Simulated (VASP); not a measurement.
# Bi2SeBr5 (a cell with a defect) in VASP: relaxation of the atoms with PBEsol

Aim: the relaxation of the atoms of Bi2SeBr5 (a cell with a defect) with PBEsol.

All numbers are computed with VASP 6.6.1; they aren't measurements. Logs are shortened: lines on timing, memory, paths and dates and some standing lists are left out, and cuts for length are marked.

**1. The cell of the first run**

The cell holds a defect, 8 atoms: a = 7.214 Å, b = 7.214 Å, c = 23.000 Å, α = 90.00°, β = 90.00°, γ = 119.99°.

**2. Relaxation of the atoms, PBEsol**

The input, INCAR:

```
SYSTEM = Bi2SeBr5
ALGO = Normal ; EDIFF = 1E-6
EDIFFG = -0.05 ; ENCUT = 520
GGA = PS ; IBRION = 2
ISIF = 2 ; ISMEAR = -1
KPAR = 2 ; LASPH = .TRUE.
LCHARG = .FALSE. ; LREAL = .FALSE.
LWAVE = .FALSE. ; NCORE = 2
NELECT = 72.0 ; NELM = 60
NSW = 32 ; PREC = Accurate
SIGMA = 0.01
```

The input, KPOINTS:

```
k-points
0
G
  3 3 1
  0 0 0
```

The input, POSCAR:

```
Bi2SeBr5
1.0
    7.2143280100     -0.0064477500      0.0000000000
   -3.6008186400      6.2514538600      0.0000000000
    0.0000000000      0.0000000000     23.0000000000
Bi Se Br
2 1 5
Direct
    0.6944813400      0.0049198300      0.5037308700
    0.0051697000      0.6965767700      0.5038106300
   -0.0178022100     -0.0164169200      0.5721273500
    0.3434138400      0.6974080200      0.5723419700
    0.6974080200      0.3434138400      0.5723419700
    0.6933591800      0.6935411400      0.4259302500
    0.9986438400      0.3465401000      0.4276477000
    0.3476977200      1.0019884400      0.4280978800
```

Potentials or basis: VASP PAW PBE potentials, release 64 (Bi_d, Se, Br).

On the command line:

```sh
$ cat potpaw_PBE.64/Bi_d/POTCAR potpaw_PBE.64/Se/POTCAR potpaw_PBE.64/Br/POTCAR > POTCAR
$ mpirun -np 4 vasp_std > vasp.out
```

OUTCAR:

```text
SYSTEM = Bi2SeBr5
   EDIFF = 1E-6
   EDIFFG = -0.05
   ENCUT = 520
   GGA = PS
   IBRION = 2
   ISIF = 2
   ISMEAR = -1
   LASPH = .TRUE.
   LREAL = .FALSE.
   NELECT = 72.0
   NELM = 60
   NSW = 32
   PREC = Accurate

 ion  position               nearest neighbor table
   1  0.694  0.005  0.504-   3 2.67   4 2.87   6 2.87   5 2.90   7 2.92   8 3.04   2 3.87
   2  0.005  0.697  0.504-   3 2.67   6 2.87   5 2.87   4 2.90   8 2.92   7 3.05   1 3.87
   3  0.982  0.984  0.572-   1 2.67   2 2.67
   4  0.343  0.697  0.572-   1 2.87   2 2.90
   5  0.697  0.343  0.572-   2 2.87   1 2.90
   6  0.693  0.694  0.426-   2 2.87   1 2.87
   7  0.999  0.347  0.428-   1 2.92   2 3.05
   8  0.348  0.002  0.428-   2 2.92   1 3.04

  LATTYP: Found a base centered orthorhombic cell.
 ALAT       =     7.2150919108
 B/A-ratio  =     1.7318072171
 C/A-ratio  =     3.1877625794

  Lattice vectors:

 A1 = (   7.2143280100,  -0.0064477500,   0.0000000000)
 A2 = (  -3.6008186400,   6.2514538600,   0.0000000000)
 A3 = (   0.0000000000,   0.0000000000,  23.0000000000)

Analysis of symmetry for initial positions (statically):
=====================================================================
 Subroutine PRICEL returns:
 Original cell was already a primitive cell.

 Routine SETGRP: Setting up the symmetry group for a
 base centered orthorhombic supercell.

 Subroutine GETGRP returns: Found  1 space group operations
 (whereof  1 operations were pure point group operations)
 out of a pool of  8 trial point group operations.

The static configuration has the point symmetry C_1 .

Analysis of symmetry for dynamics (positions and initial velocities):
=====================================================================
 Subroutine PRICEL returns:
 Original cell was already a primitive cell.

 Routine SETGRP: Setting up the symmetry group for a
 base centered orthorhombic supercell.

 Subroutine GETGRP returns: Found  1 space group operations
 (whereof  1 operations were pure point group operations)
 out of a pool of  8 trial point group operations.

The dynamic configuration has the point symmetry C_1 .

 Subroutine INISYM returns: Found  1 space group operations
 (whereof  1 operations are pure point group operations),
 and found     1 'primitive' translations

----------------------------------------------------------------------------------------

                                     Primitive cell

  volume of cell :    1036.7669

  direct lattice vectors                    reciprocal lattice vectors
     7.214328010 -0.006447750  0.000000000     0.138684442  0.079881822  0.000000000
    -3.600818640  6.251453860  0.000000000     0.000143039  0.160045180  0.000000000
     0.000000000  0.000000000 23.000000000     0.000000000  0.000000000  0.043478261

  length of vectors
     7.214330891  7.214330894 23.000000000     0.160045244  0.160045244  0.043478261

  position of ions in fractional coordinates (direct lattice)
     0.694481340  0.004919830  0.503730870
     0.005169700  0.696576770  0.503810630
     0.982197790  0.983583080  0.572127350
     0.343413840  0.697408020  0.572341970
     0.697408020  0.343413840  0.572341970
     0.693359180  0.693541140  0.425930250
     0.998643840  0.346540100  0.427647700
     0.347697720  0.001988440  0.428097880

  ion indices of the primitive-cell ions
   primitive index   ion index
                 1           1
                 2           2
                 3           3
                 4           4
                 5           5
                 6           6
                 7           7
                 8           8

----------------------------------------------------------------------------------------

 KPOINTS: k-points

Automatic generation of k-mesh.
 Grid dimensions read from file:
 generate k-points for:    3    3    1

 Generating k-lattice:

  Cartesian coordinates                     Fractional coordinates (reciprocal lattice)
     0.046228147  0.026627274  0.000000000     0.333333333  0.000000000  0.000000000
     0.000047680  0.053348393  0.000000000     0.000000000  0.333333333  0.000000000
     0.000000000  0.000000000  0.043478261     0.000000000  0.000000000  1.000000000

  Length of vectors
     0.053348415  0.053348415  0.043478261

  Shift w.r.t. Gamma in fractional coordinates (k-lattice)
     0.000000000  0.000000000  0.000000000

 Subroutine IBZKPT returns following result:
 ===========================================

 Found      5 irreducible k-points:

 Following reciprocal coordinates:
            Coordinates               Weight
  0.000000  0.000000  0.000000      1.000000
  0.333333  0.000000  0.000000      2.000000
  0.000000  0.333333  0.000000      2.000000
  0.333333  0.333333  0.000000      2.000000
 -0.333333  0.333333  0.000000      2.000000
   k-points           NKPTS =      5   k-points in BZ     NKDIM =      5   number of bands    NBANDS=     43
   number of dos      NEDOS =    301   number of ions     NIONS =      8
   total plane-waves  NPLWV = 524880
   dimension x,y,z NGX =    54 NGY =   54 NGZ =  180
   dimension x,y,z NGXF=   108 NGYF=  108 NGZF=  360
   ions per type =               2   1   5
   NGX,Y,Z   is equivalent  to a cutoff of  12.44, 12.44, 13.01 a.u.
   NGXF,Y,Z  is equivalent  to a cutoff of  24.89, 24.89, 26.02 a.u.
 SYSTEM =  Bi2SeBr5
   PREC   = accura    normal or accurate (medium, high low for compatibility)
   ISTART =      0    job   : 0-new  1-cont  2-samecut
   ICHARG =      2    charge: 1-file 2-atom 10-const
   ISPIN  =      1    spin polarized calculation?
   LNONCOLLINEAR =      F non collinear calculations
   LSORBIT =      F    spin-orbit coupling
   LASPH  =      T    aspherical Exc in radial PAW
   ENCUT  =  520.0 eV  38.22 Ry    6.18 a.u.  13.41 13.41 42.76*2*pi/ulx,y,z
   NELM   =     60;   NELMIN=  2; NELMDL= -5     # of ELM steps
   EDIFF  = 0.1E-05   stopping-criterion for ELM
   LREAL  =      F    real-space projection
   EDIFFG = -.5E-01   stopping-criterion for IOM
   NSW    =     32    number of steps for IOM
   IBRION =      2    ionic relax: 0-MD 1-quasi-New 2-CG
   NFREE  =      1    steps in history (QN), initial steepest desc. (CG)
   ISIF   =      2    stress and relaxation
   ISYM   =      2    0-nonsym 1-usesym 2-fastsym
   POTIM  = 0.5000    time-step for ionic-motion
   TEBEG  =    0.0;   TEEND  =   0.0 temperature during run
   PSTRESS=    0.0 pullay stress
   NELECT =      72.0000    total number of electrons
   NUPDOWN=      -1.0000    fix difference up-down
   EMIN   =  10.00;   EMAX   =-10.00  energy-range for DOS
   EFERMI =   0.00;   METHOD = LEGACY
   ISMEAR =    -1;   SIGMA  =   0.01  broadening in eV -4-tet -1-fermi 0-gaus
   EFERMI_NEDOS =   21; number of points for ismear=-14 and -15
   IALGO  =     38    algorithm
   IMIX   =      4    mixing-type and parameters
     AMIX     =   0.40;   BMIX     =  1.00
     AMIX_MAG =   1.60;   BMIX_MAG =  1.00
  volume/ion in A,a.u.               =     129.60       874.56
  Fermi-wavevector in a.u.,A,eV,Ry     =   0.672913  1.271620  6.160872  0.452811
  Thomas-Fermi vector in A             =   1.749175
   LORBIT       =      0    0 simple, 1 ext, 2 COOP (PROOUT), +10 PAW based schemes
   GGA     = PS    functional components
   LHFCALC =     F    Hartree Fock is set to
   AEXX    =    0.0000 exact exchange contribution
   IVDW    =     0    specifies the selected vdW correction
   LEPSILON=     F    determine dielectric tensor
   LRPA    =     F    only Hartree local field effects (RPA)
 conjugate gradient relaxation of ions
 non-spin polarized calculation
  energy-cutoff  :      520.00
  volume of cell :     1036.77
 maximum number of plane-waves:     28063
 NGX is ok and might be reduce to    54
   NGX = 27   NGY = 27   NGZ = 85

--------------------------------------- Ionic step        1  -------------------------------------------

 number of electron      72.0000008 magnetization

 Free energy of the ion-electron system (eV)
  ---------------------------------------------------
  ext. energy  EPLUGINS =         0.00000000
  ---------------------------------------------------
  free energy    TOTEN  =       -28.21166248 eV

  energy without entropy =      -28.20862774  energy(sigma->0) =      -28.21014511

------------------------ aborting loop because EDIFF is reached ----------------------------------------

  FORCE on cell =-STRESS in cart. coord.  units (eV):
  Direction    XX          YY          ZZ          XY          YZ          ZX
  --------------------------------------------------------------------------------------
  -------------------------------------------------------------------------------------
  Total        4.5048781      3.7568443      1.0430768     -0.5090033      0.9124754      0.5953922
  in kB        6.9616551      5.8056741      1.6119284     -0.7865929      1.4101024      0.9200949
  external PRESSURE =       4.7930859 kB  Pullay stress =       0.0000000 kB
[... 107 lines left out ...]
  FREE ENERGIE OF THE ION-ELECTRON SYSTEM (eV)
  ---------------------------------------------------
  free  energy   TOTEN  =       -28.2742340701 eV

  energy  without entropy=      -28.2708107196  energy(sigma->0) =      -28.27252239

[... ionic steps 4 to 13 ...]

--------------------------------------- Ionic step       14  -------------------------------------------

 number of electron      71.9999992 magnetization

------------------------ aborting loop because EDIFF is reached ----------------------------------------
[... 79 lines left out ...]
--------------------------------------- Ionic step       16  -------------------------------------------

 number of electron      71.9999998 magnetization

 Free energy of the ion-electron system (eV)
  ---------------------------------------------------
  ext. energy  EPLUGINS =         0.00000000
  ---------------------------------------------------
  free energy    TOTEN  =       -28.32872710 eV

  energy without entropy =      -28.32614896  energy(sigma->0) =      -28.32743803

 E-fermi :  -1.4534     XC(G=0):  -3.0585

 val. band max:       -1.4777838021   @ k =  -0.3333   0.3333   0.0000
 cond. band min:      -1.4382593551   @ k =   0.0000   0.0000   0.0000
 fundamental gap:      0.0395244470
 Fermi energy:        -1.4533933794

 k-point     1 :       0.0000    0.0000    0.0000
  band No.  band energies     occupation
      1     -23.8641      2.00000
      2     -23.8627      2.00000
      3     -23.8407      2.00000
      4     -23.8380      2.00000
      5     -23.7852      2.00000
      6     -23.7753      2.00000
[... 35 lines left out ...]
     42       1.7592      0.00000
     43       2.0002      0.00000

 k-point     2 :       0.3333    0.0000    0.0000
  band No.  band energies     occupation
      1     -23.8682      2.00000
      2     -23.8589      2.00000
      3     -23.8411      2.00000
      4     -23.8379      2.00000
      5     -23.7857      2.00000
      6     -23.7768      2.00000
[... 35 lines left out ...]
     42       1.5583      0.00000
     43       1.5587      0.00000

 k-point     3 :       0.0000    0.3333    0.0000
  band No.  band energies     occupation
      1     -23.8682      2.00000
      2     -23.8589      2.00000
      3     -23.8411      2.00000
      4     -23.8380      2.00000
      5     -23.7857      2.00000
      6     -23.7768      2.00000
[... 35 lines left out ...]
     42       1.5583      0.00000
     43       1.5587      0.00000

 k-point     4 :       0.3333    0.3333    0.0000
  band No.  band energies     occupation
      1     -23.8713      2.00000
      2     -23.8556      2.00000
      3     -23.8415      2.00000
      4     -23.8378      2.00000
      5     -23.7863      2.00000
      6     -23.7784      2.00000
[... 35 lines left out ...]
     42       1.1724      0.00000
     43       1.3523      0.00000

 k-point     5 :      -0.3333    0.3333    0.0000
  band No.  band energies     occupation
      1     -23.8721      2.00000
      2     -23.8545      2.00000
      3     -23.8414      2.00000
      4     -23.8378      2.00000
      5     -23.7864      2.00000
      6     -23.7790      2.00000
[... 70 lines left out ...]
  FREE ENERGIE OF THE ION-ELECTRON SYSTEM (eV)
  ---------------------------------------------------
  free  energy   TOTEN  =       -28.3287271023 eV

  energy  without entropy=      -28.3261489627  energy(sigma->0) =      -28.32743803

 reached required accuracy - stopping structural energy minimisation
```

Wall time 24 min (4 MPI ranks of Intel Xeon Platinum 8375C at 2.90GHz (Ice Lake), shared host); peak memory 0.75 GiB.

What came out:

```
Free energy                  : -28.3287 eV
Energy gained by relaxing    : 14.6 meV/atom
Ionic steps                  : 16
Largest force after relaxing : 0.041 eV/Å
```

Forces in eV/Å, atoms in the order of the input:
```
Bi   0.014  0.015 -0.027
Bi   0.002  0.019 -0.024
Se   0.006  0.010  0.030
Br  -0.015  0.007 -0.014
Br   0.017 -0.008 -0.019
Br  -0.011 -0.021  0.033
Br  -0.035  0.004  0.012
Br   0.022 -0.026  0.009
```

The path:
| step | energy change (eV) | largest force (eV/Å) | pressure (GPa) |
| --- | --- | --- | --- |
| 1 | 0.0000 | 0.6041 | 0.48 |
| 2 | -0.0482 | 0.3227 | 0.40 |
| 3 | -0.0626 | 0.3629 | 0.31 |
| 4 | -0.0821 | 0.2035 | 0.30 |
| 5 | -0.0927 | 0.1190 | 0.30 |
| 6 | -0.0968 | 0.0806 | 0.29 |
| 7 | -0.1007 | 0.1178 | 0.28 |
| 8 | -0.1037 | 0.0736 | 0.26 |
| 9 | -0.1044 | 0.1338 | 0.26 |
| 10 | -0.1072 | 0.0623 | 0.28 |
| 11 | -0.1086 | 0.1112 | 0.31 |
| 12 | -0.1106 | 0.0674 | 0.31 |
| 13 | -0.1120 | 0.0847 | 0.31 |
| 14 | -0.1142 | 0.0567 | 0.29 |
| 15 | -0.1159 | 0.0543 | 0.26 |
| 16 | -0.1171 | 0.0406 | 0.27 |

Final structure:
```
CELL_PARAMETERS angstrom
7.21433 -0.00645 0.00000
-3.60082 6.25145 0.00000
0.00000 0.00000 23.00000
ATOMIC_POSITIONS crystal
Bi 0.70140 0.01767 0.50268
Bi 0.01675 0.70183 0.50264
Se 0.99529 0.99588 0.57007
Br 0.34101 0.71395 0.57819
Br 0.71319 0.34157 0.57838
Br 0.68457 0.68546 0.42743
Br 0.98617 0.32486 0.42327
Br 0.32400 0.98674 0.42337
```

Levels at points of the mesh, in eV from the Fermi level:
| k point | band 33 | band 34 | band 35 | band 36 | band 37 | band 38 | band 39 | band 40 |
| --- | --- | --- | --- | --- | --- | --- | --- | --- |
| (0.00, 0.00, 0.00) | -0.85 | -0.51 | -0.41 | -0.05 | 0.02 | 1.34 | 2.51 | 2.54 |

Caveat: the cell carries a net charge on a neutralising background, which shifts energy and pressure; the cell is charged against a uniform background, so pressure and absolute levels hang on convention; the PAW data sets were made with another functional, which shifts forces and pressure a little; spin-orbit coupling is left out, which moves the levels of the heavy elements; the relaxation stopped at a loose force limit of 0.05 eV/Å, so its end isn't a converged minimum.
